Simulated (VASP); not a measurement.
# Lattice of HfTe3 across functionals, part 2 of 4

Aim: relax HfTe3 with several functionals, and compare the cells. The start is a computed cell from the Materials Project.

VASP 6.6.1, plane waves and PAW; the level of theory is named at each step.

Still holding for the runs below: The k-mesh is coarse for a metal.

So far. Step 2 (Relaxation with LDA): It ends with a largest force of 0.008 eV/Å and a pressure of 0.02 GPa. The conventional cell has a = 5.865, b = 3.727 and c = 9.973 Å.

### Step 3. Relaxation with PBEsol

This step: PBEsol; plane waves and PAW (Hf_pv, Te) (VASP 6.6.1).

PBEsol restores the gradient expansion of exchange and is tuned for the cells of solids.

The input, INCAR:

```
SYSTEM = HfTe3
PREC = Accurate
ENCUT = 520
EDIFF = 1E-06
NELM = 100
ISMEAR = -1
SIGMA = 0.05
LREAL = .FALSE.
ALGO = Normal
GGA = PS
NBANDS = 36
LASPH = .TRUE.
LORBIT = 11
LWAVE = .FALSE.
LCHARG = .FALSE.
KPAR = 8
IBRION = 2
NSW = 60
ISIF = 3
EDIFFG = -0.01
```

The input, POSCAR:

```
HfTe3
1.0
    5.9467529013      0.0000000000      0.0000000000
    0.0000000000      3.9845076400      0.0000000000
   -1.4191061618      0.0000000000     10.3215976406
Hf Te
2 6
Direct
    0.2872549200      0.7500000000      0.1590253700
    0.7127450800      0.2500000000      0.8409746300
    0.4386488800      0.7500000000      0.6799736000
    0.5613511200      0.2500000000      0.3200264000
    0.7626237900      0.7500000000      0.0495296300
    0.2373762100      0.2500000000      0.9504703700
    0.9023559000      0.7500000000      0.6733292700
    0.0976441000      0.2500000000      0.3266707300
```

The input, KPOINTS:

```
Automatic mesh
0
Gamma
4 6 3
0 0 0
```

The projector-augmented-wave data sets are Hf_pv and Te (PBE family, release 64).

Command:

```sh
mpirun -np 8 vasp_std
```

What it wrote:

```text
[banner, memory and clock lines left out]
running    8 mpi-ranks, on    1 nodes
 distrk:  each k-point on    1 cores,    8 groups
 distr:  one band on    1 cores,    1 groups

 POSCAR found type information on POSCAR HfTe
 POSCAR found :  2 types and       8 ions
 [... a notice as in an earlier step ...]

 [... a notice as in an earlier step ...]

 LDA part: xc-table for (Slater+PW92), standard interpolation
 POSCAR, INCAR and KPOINTS ok, starting setup
 FFT: planning ... GRIDC
 FFT: planning ... GRID_SOFT
 FFT: planning ... GRID
 WAVECAR not read
 entering main loop
       N       E                     dE             d eps       ncg     rms          rms(c)
DAV:   1     0.280830604964E+03    0.28083E+03   -0.24333E+04  2184   0.131E+03
DAV:   2    -0.242048597073E+02   -0.30504E+03   -0.29690E+03  2488   0.255E+02
DAV:   3    -0.480160875817E+02   -0.23811E+02   -0.23351E+02  2468   0.581E+01
DAV:   4    -0.487353238029E+02   -0.71924E+00   -0.71527E+00  2824   0.111E+01
DAV:   5    -0.487552532281E+02   -0.19929E-01   -0.19911E-01  2880   0.176E+00    0.544E+01
DAV:   6    -0.472331258953E+02    0.15221E+01   -0.50505E+00  2328   0.703E+00    0.365E+01
DAV:   7    -0.471066435535E+02    0.12648E+00   -0.15760E+00  2440   0.518E+00    0.404E+00
DAV:   8    -0.470590806329E+02    0.47563E-01   -0.31398E-01  2552   0.216E+00    0.215E+00
DAV:   9    -0.470566723572E+02    0.24083E-02   -0.27460E-02  2552   0.604E-01    0.112E+00
DAV:  10    -0.470555644894E+02    0.11079E-02   -0.98009E-03  2588   0.369E-01    0.427E-01
DAV:  11    -0.470553526876E+02    0.21180E-03   -0.19726E-03  2656   0.143E-01    0.110E-01
DAV:  12    -0.470553476268E+02    0.50608E-05   -0.14743E-04  2452   0.451E-02    0.780E-02
DAV:  13    -0.470553505311E+02   -0.29043E-05   -0.14886E-05  2792   0.150E-02    0.282E-02
DAV:  14    -0.470553500524E+02    0.47869E-06   -0.10370E-05  2324   0.121E-02    0.177E-02
DAV:  15    -0.470553503609E+02   -0.30848E-06   -0.27828E-06  1824   0.590E-03
   1 F= -.47055350E+02 E0= -.47038893E+02  d E =-.470554E+02
 curvature:   0.00 expect dE= 0.000E+00 dE for cont linesearch  0.000E+00
 trial: gam= 0.00000 g(F)=  0.566E-01 g(S)=  0.254E+00 ort = 0.000E+00 (trialstep = 0.100E+01)
 search vector abs. value=  0.311E+00
 bond charge predicted
       N       E                     dE             d eps       ncg     rms          rms(c)
DAV:   1    -0.478443890149E+02   -0.78904E+00   -0.23135E+01  2016   0.215E+01    0.123E+01
DAV:   2    -0.474115438794E+02    0.43285E+00   -0.12722E+00  2176   0.482E+00    0.282E+00
DAV:   3    -0.472491854097E+02    0.16236E+00   -0.17980E-01  2420   0.184E+00    0.116E+00
DAV:   4    -0.471960863516E+02    0.53099E-01   -0.83737E-02  2352   0.120E+00    0.853E-01
DAV:   5    -0.471925722493E+02    0.35141E-02   -0.77924E-03  2668   0.334E-01    0.913E-01
DAV:   6    -0.471916419763E+02    0.93027E-03   -0.17521E-03  2408   0.157E-01    0.161E-01
DAV:   7    -0.471916438089E+02   -0.18326E-05   -0.17925E-04  2824   0.538E-02    0.114E-01
DAV:   8    -0.471916428236E+02    0.98530E-06   -0.21089E-05  2548   0.188E-02    0.647E-02
DAV:   9    -0.471916410246E+02    0.17990E-05   -0.27963E-06  2016   0.631E-03    0.391E-02
DAV:  10    -0.471916404125E+02    0.61208E-06   -0.71589E-07  1312   0.322E-03
   2 F= -.47191640E+02 E0= -.47175706E+02  d E =-.136290E+00
[... from here on, the cycles between the ionic steps are left out ...]
   3 F= -.47194964E+02 E0= -.47178800E+02  d E =-.139614E+00
   4 F= -.47277850E+02 E0= -.47263627E+02  d E =-.828857E-01
   5 F= -.47280252E+02 E0= -.47266278E+02  d E =-.852883E-01
   6 F= -.47301450E+02 E0= -.47287549E+02  d E =-.211977E-01
   7 F= -.47301877E+02 E0= -.47287984E+02  d E =-.216250E-01
   8 F= -.47309177E+02 E0= -.47295573E+02  d E =-.729970E-02
   9 F= -.47316475E+02 E0= -.47303451E+02  d E =-.145974E-01
  10 F= -.47320566E+02 E0= -.47307862E+02  d E =-.409117E-02
  11 F= -.47327973E+02 E0= -.47316684E+02  d E =-.114987E-01
  12 F= -.47328607E+02 E0= -.47317973E+02  d E =-.121324E-01
  13 F= -.47330885E+02 E0= -.47320453E+02  d E =-.227831E-02
  14 F= -.47333879E+02 E0= -.47323448E+02  d E =-.527228E-02
  15 F= -.47337862E+02 E0= -.47327465E+02  d E =-.398259E-02
  16 F= -.47340383E+02 E0= -.47329773E+02  d E =-.650405E-02
  17 F= -.47343682E+02 E0= -.47332878E+02  d E =-.329897E-02
  18 F= -.47347180E+02 E0= -.47335246E+02  d E =-.679683E-02
  19 F= -.47347231E+02 E0= -.47335452E+02  d E =-.684808E-02
  20 F= -.47348482E+02 E0= -.47336340E+02  d E =-.125071E-02
  21 F= -.47348932E+02 E0= -.47336247E+02  d E =-.170006E-02
  22 F= -.47348995E+02 E0= -.47336432E+02  d E =-.176384E-02
  23 F= -.47349520E+02 E0= -.47336981E+02  d E =-.524637E-03
  24 F= -.47350451E+02 E0= -.47337980E+02  d E =-.145596E-02
  25 F= -.47349287E+02 E0= -.47336913E+02  d E =-.291165E-03
  26 F= -.47350545E+02 E0= -.47338096E+02  d E =-.154931E-02
  27 F= -.47351160E+02 E0= -.47338963E+02  d E =-.615380E-03
  28 F= -.47351312E+02 E0= -.47339338E+02  d E =-.767473E-03
  29 F= -.47351555E+02 E0= -.47339985E+02  d E =-.242390E-03
  30 F= -.47351555E+02 E0= -.47339993E+02  d E =-.242399E-03
  31 F= -.47351721E+02 E0= -.47340380E+02  d E =-.166417E-03
  32 F= -.47351770E+02 E0= -.47340643E+02  d E =-.215936E-03
  33 F= -.47351873E+02 E0= -.47340929E+02  d E =-.102790E-03
  34 F= -.47351897E+02 E0= -.47341094E+02  d E =-.126736E-03
  35 F= -.47352007E+02 E0= -.47341225E+02  d E =-.109842E-03
  36 F= -.47352141E+02 E0= -.47341415E+02  d E =-.243391E-03
  37 F= -.47352183E+02 E0= -.47341462E+02  d E =-.425997E-04
  38 F= -.47352297E+02 E0= -.47341592E+02  d E =-.156811E-03
  39 F= -.47352478E+02 E0= -.47341800E+02  d E =-.336952E-03
  40 F= -.47352652E+02 E0= -.47342023E+02  d E =-.511058E-03
  41 F= -.47352735E+02 E0= -.47342088E+02  d E =-.832868E-04
  42 F= -.47352943E+02 E0= -.47342242E+02  d E =-.291267E-03
  43 F= -.47353178E+02 E0= -.47342362E+02  d E =-.526773E-03
  44 F= -.47353208E+02 E0= -.47342338E+02  d E =-.556294E-03
  45 F= -.47353352E+02 E0= -.47342487E+02  d E =-.144061E-03
  46 F= -.47353517E+02 E0= -.47342665E+02  d E =-.309079E-03
  47 F= -.47353676E+02 E0= -.47342910E+02  d E =-.158803E-03
  48 F= -.47353918E+02 E0= -.47343409E+02  d E =-.401203E-03
  49 F= -.47354129E+02 E0= -.47343845E+02  d E =-.210355E-03
  50 F= -.47354137E+02 E0= -.47344164E+02  d E =-.218945E-03
  51 F= -.47354177E+02 E0= -.47344072E+02  d E =-.259207E-03
  52 F= -.47354317E+02 E0= -.47344350E+02  d E =-.139089E-03
  53 F= -.47354341E+02 E0= -.47344465E+02  d E =-.163212E-03
  54 F= -.47354407E+02 E0= -.47344488E+02  d E =-.664258E-04
  55 F= -.47354441E+02 E0= -.47344460E+02  d E =-.100108E-03
  56 F= -.47354494E+02 E0= -.47344476E+02  d E =-.533521E-04
  57 F= -.47354498E+02 E0= -.47344465E+02  d E =-.572857E-04
 curvature:  -1.92 expect dE=-0.128E-03 dE for cont linesearch -0.144E-07
 trial: gam= 0.91707 g(F)=  0.254E-04 g(S)=  0.413E-04 ort = 0.118E-05 (trialstep = 0.101E+01)
 search vector abs. value=  0.225E-03
 bond charge predicted
       N       E                     dE             d eps       ncg     rms          rms(c)
DAV:   1    -0.473545489304E+02   -0.50883E-04   -0.16264E-02  2016   0.615E-01    0.130E-01
DAV:   2    -0.473545704283E+02   -0.21498E-04   -0.10018E-03  2164   0.141E-01    0.405E-02
DAV:   3    -0.473545511051E+02    0.19323E-04   -0.34213E-05  2612   0.278E-02    0.244E-02
DAV:   4    -0.473545436385E+02    0.74666E-05   -0.89542E-06  2476   0.124E-02    0.127E-02
DAV:   5    -0.473545421587E+02    0.14798E-05   -0.31000E-06  1760   0.744E-03    0.761E-03
DAV:   6    -0.473545422550E+02   -0.96353E-07   -0.58525E-07  1260   0.367E-03
  58 F= -.47354542E+02 E0= -.47344457E+02  d E =-.442247E-04
 trial-energy change:   -0.000044  1 .order   -0.000045   -0.000069   -0.000021
 step:   1.4673(harm=  1.4673)  dis= 0.00172  next Energy=   -47.354548 (dE=-0.497E-04)
 reached required accuracy - stopping structural energy minimisation
```

The job ended after 13 min (8 MPI ranks of AMD EPYC 9R45, shared host; peak memory 4 GiB; 1.5 h of CPU time).

Parts of OUTCAR (step 3):

```text
 Found     28 irreducible k-points:

   NELECT =      56.0000    total number of electrons

 E-fermi :   6.4207

 k-point     1 :       0.0000    0.0000    0.0000
  band No.  band energies     occupation
    ...
     21       5.1600      2.00000
     22       5.2337      2.00000
     23       5.3019      2.00000
     24       5.9283      1.99989
     25       6.4593      0.63241
     26       6.5957      0.05863
     27       6.6582      0.01716
     28       7.0676      0.00000
     29       7.1996      0.00000
     30       7.4197      0.00000
    ...

 k-point     2 :       0.2500    0.0000    0.0000
  band No.  band energies     occupation
    ...
     22       5.1395      2.00000
     23       5.2543      2.00000
     24       6.1294      1.99411
     25       6.1682      1.98725
     26       6.1992      1.97645
     27       6.7250      0.00454
     28       7.0261      0.00001
     29       7.2295      0.00000
     30       7.3780      0.00000
     31       7.8826      0.00000
    ...

  Total       -0.0211104      0.0169287      0.0408100      0.0000000      0.0000000      0.0130964
  in kB       -0.1526410      0.1224047      0.2950810      0.0000000      0.0000000      0.0946950
  external PRESSURE =       0.0882816 kB  Pullay stress =       0.0000000 kB

  energy-cutoff  :      520.00
  volume of cell :      221.58
      direct lattice vectors                 reciprocal lattice vectors
     5.899471043  0.000000000  0.068453540     0.169253937  0.000000000  0.021785546
     0.000000000  3.739270328  0.000000000     0.000000000  0.267431855  0.000000000
    -1.290975488  0.000000000 10.029708844    -0.001155171  0.000000000  0.099555104

 POSITION                                       TOTAL-FORCE (eV/Angst)
 -----------------------------------------------------------------------------------
      1.45986      2.80445      1.68606        -0.006817      0.000000      0.002189
      3.14863      0.93482      8.41210         0.006817     -0.000000     -0.002189
      1.71915      2.80445      6.68997         0.001163      0.000000     -0.002311
      2.88934      0.93482      3.40819        -0.001163     -0.000000      0.002311
      4.41999      2.80445      0.61743         0.004220      0.000000     -0.001676
      0.18851      0.93482      9.48073        -0.004220      0.000000      0.001676
      4.61067      2.80445      6.70983         0.001036     -0.000000     -0.007648
     -0.00217      0.93482      3.38833        -0.001036      0.000000      0.007648
 -----------------------------------------------------------------------------------
    total drift:                                0.000000     -0.000000      0.000000

  FREE ENERGIE OF THE ION-ELECTRON SYSTEM (eV)
  ---------------------------------------------------
  free  energy   TOTEN  =       -47.3545422550 eV

  energy  without entropy=      -47.3343713693  energy(sigma->0) =      -47.34445681

 total charge
# of ion       s       p       d       tot
------------------------------------------
    1        0.283   6.366   1.555   8.205
    2        0.283   6.366   1.555   8.205
    3        1.408   1.932   0.050   3.390
    4        1.408   1.932   0.050   3.390
    5        1.368   1.995   0.043   3.406
    6        1.368   1.995   0.043   3.406
    7        1.407   1.936   0.049   3.391
    8        1.407   1.936   0.049   3.391
--------------------------------------------------
tot          8.932  24.458   3.393  36.783

[... 9 parts as in an earlier step ...]

[... 5 further parts left out ...]
```

CONTCAR:

```
HfTe3
   1.00000000000000
     5.8994710430849322    0.0000000000000000    0.0684535398786070
     0.0000000000000000    3.7392703284414943    0.0000000000000000
    -1.2909754877835371    0.0000000000000000   10.0297088440114948
  Hf              Te
     2     6
Direct
     0.2838191346519076    0.7500000000000000    0.1661693085085658
     0.7161808653480926    0.2500000000000000    0.8338306914914339
     0.4367176413912761    0.7500000000000000    0.6640344970071577
     0.5632823586087239    0.2500000000000000    0.3359655029928424
     0.7615510498830905    0.7500000000000000    0.0563626367428267
     0.2384489501169093    0.2500000000000000    0.9436373632571738
     0.9265510820253953    0.7500000000000000    0.6626716702407274
     0.0734489179746047    0.2500000000000000    0.3373283297592721
```

The bonds form layers, held to each other by dispersion, which PBEsol lacks, so the spacing between them is unreliable. The PAW data sets were made with PBE, which is usual practice but a small mismatch for other functionals.

Relaxation path (22 of 58):

```csv
step,energy less that of the first step (eV),largest force (eV/Å),pressure (GPa),volume (Å³)
1,0.0000,0.4558,-2.19,244.57
4,-0.2225,0.2433,0.09,230.83
6,-0.2461,0.1595,-0.18,230.28
9,-0.2611,0.1783,0.53,226.29
12,-0.2733,0.1746,-0.21,226.64
15,-0.2825,0.1007,0.05,224.33
17,-0.2883,0.0861,0.16,223.51
20,-0.2931,0.0489,-0.14,223.45
23,-0.2942,0.0510,0.01,222.54
25,-0.2939,0.0471,-0.18,221.49
28,-0.2960,0.0256,0.09,221.06
31,-0.2964,0.0181,-0.01,221.12
34,-0.2965,0.0241,-0.01,221.06
36,-0.2968,0.0214,0.11,220.85
39,-0.2971,0.0242,0.06,221.15
42,-0.2976,0.0223,0.00,221.55
44,-0.2979,0.0333,0.02,221.63
47,-0.2983,0.0206,-0.03,221.94
50,-0.2988,0.0229,-0.09,222.05
53,-0.2990,0.0160,0.00,221.76
55,-0.2991,0.0106,0.01,221.69
58,-0.2992,0.0077,0.01,221.58
```

```
     cell as run  before   after  change
           a (Å)   5.947   5.900  -0.8 %
           b (Å)   3.985   3.739  -6.2 %
           c (Å)  10.419  10.112  -2.9 %
           β (°)   97.83   96.67  -1.2 %
volume (Å³/atom)   30.57   27.70  -9.4 %
```

The atoms that moved most (Å, as changes of fractional coordinates times the final cell):

```
atom      dx     dy      dz  length
 Te8  -0.156  0.000   0.105   0.189
 Te7   0.156  0.000  -0.105   0.189
 Te3   0.009  0.000  -0.160   0.160
 Te4  -0.009  0.000   0.160   0.160
 Hf1  -0.029  0.000   0.071   0.077
 Hf2   0.029  0.000  -0.071   0.077
 Te6   0.015  0.000  -0.068   0.070
 Te5  -0.015  0.000   0.068   0.070
```

Final coordinates:

```cif
data_structure
_symmetry_space_group_name_H-M 'P 1'
_symmetry_Int_Tables_number 1
_cell_length_a 5.8999
_cell_length_b 3.7393
_cell_length_c 10.1125
_cell_angle_alpha 90.000
_cell_angle_beta 96.670
_cell_angle_gamma 90.000
_cell_volume 221.58
loop_
_atom_site_label
_atom_site_type_symbol
_atom_site_fract_x
_atom_site_fract_y
_atom_site_fract_z
_atom_site_occupancy
Hf1 Hf 0.28382 0.75000 0.16617 1
Hf2 Hf 0.71618 0.25000 0.83383 1
Te3 Te 0.43672 0.75000 0.66403 1
Te4 Te 0.56328 0.25000 0.33597 1
Te5 Te 0.76155 0.75000 0.05636 1
Te6 Te 0.23845 0.25000 0.94364 1
Te7 Te 0.92655 0.75000 0.66267 1
Te8 Te 0.07345 0.25000 0.33733 1
```

This step gave:

| Item | Value |
| --- | --- |
| free energy (TOTEN) | -47.35 eV |
| energy at zero smearing | -47.34 eV |
| Fermi energy | 6.421 eV |
| pressure | 0.008828 GPa |
| SCF cycles over all ionic steps | 366 |

It ends at 27.70 Å³/atom, -9.4 % from the start, with 0.01 GPa left. The conventional cell has a = 5.900, b = 3.739 and c = 10.112 Å.

(Part 2 of 4 ends here.)

[Lines on the potential files, build, host, timing and source positions are cut from VASP's logs without a mark.]

[Logs are printed without paths, hosts, clocks, repeated set-up lines and the standing remarks that a program may print on its own settings, such as how far it seeks lower states.]

[Hosts, paths, dates, database ids (printed as entryN), source tags and the programs' standing remarks are cut or masked in the printed files.]

[A measured line is paired with the nearest computed mode of its activity, which favours agreement.]

[In band tables of VASP the shares of atoms and orbitals are scaled to a sum of 1 inside the atoms' spheres.]
